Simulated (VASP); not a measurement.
# CaPb3 (Pm-3m) in VASP: single point with PBE

Aim: the single point of CaPb3 with PBE.

Everything below comes from runs of VASP 6.6.1. Logs are shortened: lines on timing, memory, paths and dates and some standing lists are left out, and cuts for length are marked.

## (1) The crystal as given

It takes space group Pm-3m (No. 221, cubic). Conventional cell: a = 4.918 Å, b = 4.918 Å, c = 4.918 Å, α = 90.00°, β = 90.00°, γ = 90.00°. Ca (site symmetry m-3m) is surrounded by 12 Pb at 3.48 Å. Around Pb (site symmetry 4/mmm) lie 4 Ca at 3.48 Å and 8 Pb at 3.48 Å.

The cell comes from a database or a generator and needn't be the stable form of this composition.

## (2) Single point, PBE

INCAR reads:

```
SYSTEM = CaPb3
PREC     = Accurate       ! precision mode
ENCUT    = 520            ! plane-wave cutoff, eV
EDIFF    = 1E-6           ! SCF threshold, eV
ISMEAR   = 0              ! smearing method
SIGMA    = 0.1            ! smearing width, eV
LREAL    = .FALSE.        ! projectors in reciprocal space
LASPH    = .TRUE.         ! aspherical terms in the spheres
NELM     = 100            ! most SCF steps
ALGO     = Normal         ! electronic algorithm
ISIF     = 2              ! what is computed and relaxed
LWAVE    = .FALSE.        ! write WAVECAR
LCHARG   = .FALSE.        ! write CHGCAR
GGA      = PE             ! functional
NBANDS   = 34             ! bands
```

KPOINTS reads:

```
regular mesh
0
G
  4 4 4
  0 0 0
```

POSCAR reads:

```
CaPb3
1.0
    4.9175170000      0.0000000000      0.0000000000
    0.0000000000      4.9175170000      0.0000000000
    0.0000000000      0.0000000000      4.9175170000
Ca Pb
1 3
Direct
    0.0000000000      0.0000000000      0.0000000000
    0.0000000000      0.5000000000      0.5000000000
    0.5000000000      0.5000000000      0.0000000000
    0.5000000000      0.0000000000      0.5000000000
```

Potentials or basis: VASP PAW PBE potentials, release 64 (Ca_sv, Pb_d).

Command:

```console
> cat potpaw_PBE.64/Ca_sv/POTCAR potpaw_PBE.64/Pb_d/POTCAR > POTCAR
> mpirun -np 1 vasp_std > vasp.out
```

OUTCAR:

```text
SYSTEM = CaPb3
   PREC = Accurate
   ENCUT = 520
   EDIFF = 1E-6
   ISMEAR = 0
   LREAL = .FALSE.
   LASPH = .TRUE.
   NELM = 100
   ISIF = 2
   GGA = PE

 ion  position               nearest neighbor table
   1  0.000  0.000  0.000-   2 3.48   3 3.48   4 3.48   2 3.48   4 3.48   2 3.48   3 3.48   2 3.48
                             3 3.48   4 3.48   4 3.48   3 3.48
   2  0.000  0.500  0.500-   1 3.48   3 3.48   4 3.48   1 3.48   3 3.48   1 3.48   4 3.48   1 3.48
                             3 3.48   4 3.48   3 3.48   4 3.48
   3  0.500  0.500  0.000-   1 3.48   2 3.48   4 3.48   2 3.48   4 3.48   1 3.48   4 3.48   4 3.48
                             1 3.48   2 3.48   2 3.48   1 3.48
   4  0.500  0.000  0.500-   1 3.48   2 3.48   3 3.48   1 3.48   3 3.48   2 3.48   3 3.48   3 3.48
                             1 3.48   2 3.48   1 3.48   2 3.48

  LATTYP: Found a simple cubic cell.
 ALAT       =     4.9175170000

  Lattice vectors:

 A1 = (   4.9175170000,   0.0000000000,   0.0000000000)
 A2 = (   0.0000000000,   4.9175170000,   0.0000000000)
 A3 = (   0.0000000000,   0.0000000000,   4.9175170000)

Analysis of symmetry for initial positions (statically):
=====================================================================
 Subroutine PRICEL returns:
 Original cell was already a primitive cell.

 Routine SETGRP: Setting up the symmetry group for a
 simple cubic supercell.

 Subroutine GETGRP returns: Found 48 space group operations
 (whereof 48 operations were pure point group operations)
 out of a pool of 48 trial point group operations.

The static configuration has the point symmetry O_h .

Analysis of symmetry for dynamics (positions and initial velocities):
=====================================================================
 Subroutine PRICEL returns:
 Original cell was already a primitive cell.

 Routine SETGRP: Setting up the symmetry group for a
 simple cubic supercell.

 Subroutine GETGRP returns: Found 48 space group operations
 (whereof 48 operations were pure point group operations)
 out of a pool of 48 trial point group operations.

The dynamic configuration has the point symmetry O_h .

 Subroutine INISYM returns: Found 48 space group operations
 (whereof 48 operations are pure point group operations),
 and found     1 'primitive' translations

----------------------------------------------------------------------------------------

                                     Primitive cell

  volume of cell :     118.9153

  direct lattice vectors                    reciprocal lattice vectors
     4.917517000  0.000000000  0.000000000     0.203354660  0.000000000  0.000000000
[... 81 lines left out ...]
   ISIF   =      2    stress and relaxation
   ISYM   =      2    0-nonsym 1-usesym 2-fastsym
   POTIM  = 0.5000    time-step for ionic-motion
   TEBEG  =    0.0;   TEEND  =   0.0 temperature during run
   PSTRESS=    0.0 pullay stress
   NELECT =      52.0000    total number of electrons
   NUPDOWN=      -1.0000    fix difference up-down
   EMIN   =  10.00;   EMAX   =-10.00  energy-range for DOS
   EFERMI =   0.00;   METHOD = LEGACY
   ISMEAR =     0;   SIGMA  =   0.10  broadening in eV -4-tet -1-fermi 0-gaus
   EFERMI_NEDOS =   21; number of points for ismear=-14 and -15
   IALGO  =     38    algorithm
   IMIX   =      4    mixing-type and parameters
     AMIX     =   0.40;   BMIX     =  1.00
     AMIX_MAG =   1.60;   BMIX_MAG =  1.00
  volume/ion in A,a.u.               =      29.73       200.62
  Fermi-wavevector in a.u.,A,eV,Ry     =   1.242596  2.348167 21.008017  1.544046
  Thomas-Fermi vector in A             =   2.376944
   LORBIT       =      0    0 simple, 1 ext, 2 COOP (PROOUT), +10 PAW based schemes
   GGA     = PE    functional components
   LHFCALC =     F    Hartree Fock is set to
   AEXX    =    0.0000 exact exchange contribution
   IVDW    =     0    specifies the selected vdW correction
   LEPSILON=     F    determine dielectric tensor
   LRPA    =     F    only Hartree local field effects (RPA)
 non-spin polarized calculation
 Gauss-broadening in eV      SIGMA  =   0.10
  energy-cutoff  :      520.00
  volume of cell :      118.92
 maximum number of plane-waves:      3220
 NGX is ok and might be reduce to    40
   NGX = 19   NGY = 19   NGZ = 19

 number of electron      51.9999984 magnetization

 Free energy of the ion-electron system (eV)
  ---------------------------------------------------
  ext. energy  EPLUGINS =         0.00000000
  ---------------------------------------------------
  free energy    TOTEN  =       -13.81041284 eV

  energy without entropy =      -13.79494424  energy(sigma->0) =      -13.80267854

 E-fermi :   6.3253     XC(G=0):  -9.9178

 val. band max:        6.2839056620   @ k =   0.5000   0.2500   0.0000
 cond. band min:       6.5683893464   @ k =   0.5000   0.0000   0.0000
 fundamental gap:      0.2844836845
 Fermi energy:         6.3252896457

 k-point     1 :       0.0000    0.0000    0.0000
  band No.  band energies     occupation
      1     -35.1414      2.00000
      2     -16.1660      2.00000
      3     -16.1660      2.00000
      4     -16.1660      2.00000
      5     -10.5874      2.00000
      6     -10.5874      2.00000
[... 359 lines left out ...]
     33      12.2729      0.00000
     34      12.2885      0.00000

------------------------ aborting loop because EDIFF is reached ----------------------------------------

  FORCE on cell =-STRESS in cart. coord.  units (eV):
  Direction    XX          YY          ZZ          XY          YZ          ZX
  --------------------------------------------------------------------------------------
  -------------------------------------------------------------------------------------
  Total        1.2904638      1.2904638      1.2904638     -0.0000000      0.0000000     -0.0000000
  in kB       17.3867651     17.3867651     17.3867651     -0.0000000      0.0000000     -0.0000000
  external PRESSURE =      17.3867651 kB  Pullay stress =       0.0000000 kB

 VOLUME and BASIS-vectors are now :
 -----------------------------------------------------------------------------
  energy-cutoff  :      520.00
  volume of cell :      118.92
      direct lattice vectors                 reciprocal lattice vectors
     4.917517000  0.000000000  0.000000000     0.203354660  0.000000000  0.000000000
     0.000000000  4.917517000  0.000000000     0.000000000  0.203354660  0.000000000
     0.000000000  0.000000000  4.917517000     0.000000000  0.000000000  0.203354660

 POSITION                                       TOTAL-FORCE (eV/Angst)
 -----------------------------------------------------------------------------------
      0.00000      0.00000      0.00000         0.000000      0.000000      0.000000
      0.00000      2.45876      2.45876         0.000000      0.000000      0.000000
      2.45876      2.45876      0.00000         0.000000      0.000000      0.000000
      2.45876      0.00000      2.45876         0.000000      0.000000      0.000000
 -----------------------------------------------------------------------------------
    total drift:                               -0.000000     -0.000000     -0.000000

  FREE ENERGIE OF THE ION-ELECTRON SYSTEM (eV)
  ---------------------------------------------------
  free  energy   TOTEN  =       -13.8104128436 eV

  energy  without entropy=      -13.7949442400  energy(sigma->0) =      -13.80267854
```

stdout:

```text
POSCAR found type information on POSCAR CaPb
 POSCAR found :  2 types and       4 ions
 scaLAPACK will be used
 LDA part: xc-table for (Slater+PW92), standard interpolation
 POSCAR, INCAR and KPOINTS ok, starting setup
 FFT: planning ... GRIDC
 FFT: planning ... GRID_SOFT
 FFT: planning ... GRID
 WAVECAR not read
 entering main loop
```

Wall time 54 s (1 thread of AMD EPYC 7R43 (Zen 3), shared host); peak memory 0.2 GiB.

Results:

| Quantity | Value |
| --- | --- |
| Free energy | -13.8104 eV |
| Pressure | 1.7 GPa |
| Band gap on the k mesh | none (metal or under the smearing width) |

Levels at points of the mesh, in eV from the Fermi level:
```tsv
k point	band 22	band 23	band 24	band 25	band 26	band 27	band 28	band 29	band 30	band 31
(0.00, 0.00, 0.00)	-6.54	-2.39	-2.39	-2.39	1.94	2.30	2.30	2.30	2.57	2.57
(0.50, 0.00, 0.00)	-6.33	-1.62	-1.62	-0.58	-0.46	0.24	0.24	1.18	2.82	3.16
(0.50, 0.50, 0.00)	-8.34	-3.71	-0.84	-0.26	-0.26	0.43	0.43	0.69	2.74	2.92
(0.50, 0.50, 0.50)	-8.02	-4.06	-3.02	-3.02	-3.02	1.41	3.46	3.46	3.66	3.66
```

Spin-orbit coupling is left out, which matters for the levels of Pb.
